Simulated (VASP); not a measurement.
FeSb2:

```
Sb Fe
1.0
     5.82300    0.00000    0.00000
     0.00000    6.52300    0.00000
     0.00000    0.00000    3.19400
Sb Fe
4 2
Direct
  0.31180 0.14370 0.50000
  0.68820 0.85630 0.50000
  0.81180 0.35630 0.00000
  0.18820 0.64370 0.00000
  0.50000 0.50000 0.50000
  0.00000 0.00000 0.00000
```

Base run:

```yaml
Program: VASP 6.6.1
Functional: PBEsol
Potentials_or_basis: VASP PAW PBE potentials, release 64 (Sb, Fe)
Cutoff: 520 eV
k_mesh: 6 × 4 × 8
Occupations: gaussian, width 0.02 eV
Spin: collinear spin, ferromagnetic start
Starting_moments: "[0.0, 0.0, 0.0, 0.0, 3.0, 3.0] μB"
```

Its results: net moment 1.10 μB per cell.

Task: The run is repeated on the same cell with these changes: functional from PBEsol to r2SCAN. What comes out?

Result: Net moment 2.14 μB per cell; site moments Sb -0.09; Fe +1.44 μB.

Caveats: only a ferromagnetic start was run, and an antiferromagnetic order may lie lower in energy.

Wall time of the runs with 6 atoms in the input: PBEsol band structure, 5.7 min; r2SCAN band structure, 17 min. They ran on 2 MPI ranks of AMD EPYC 9R45 (Zen 5). Launch command: `mpirun -np 2 vasp_std > vasp.out`. This isn't a like-for-like benchmark. The hosts were shared with other jobs.
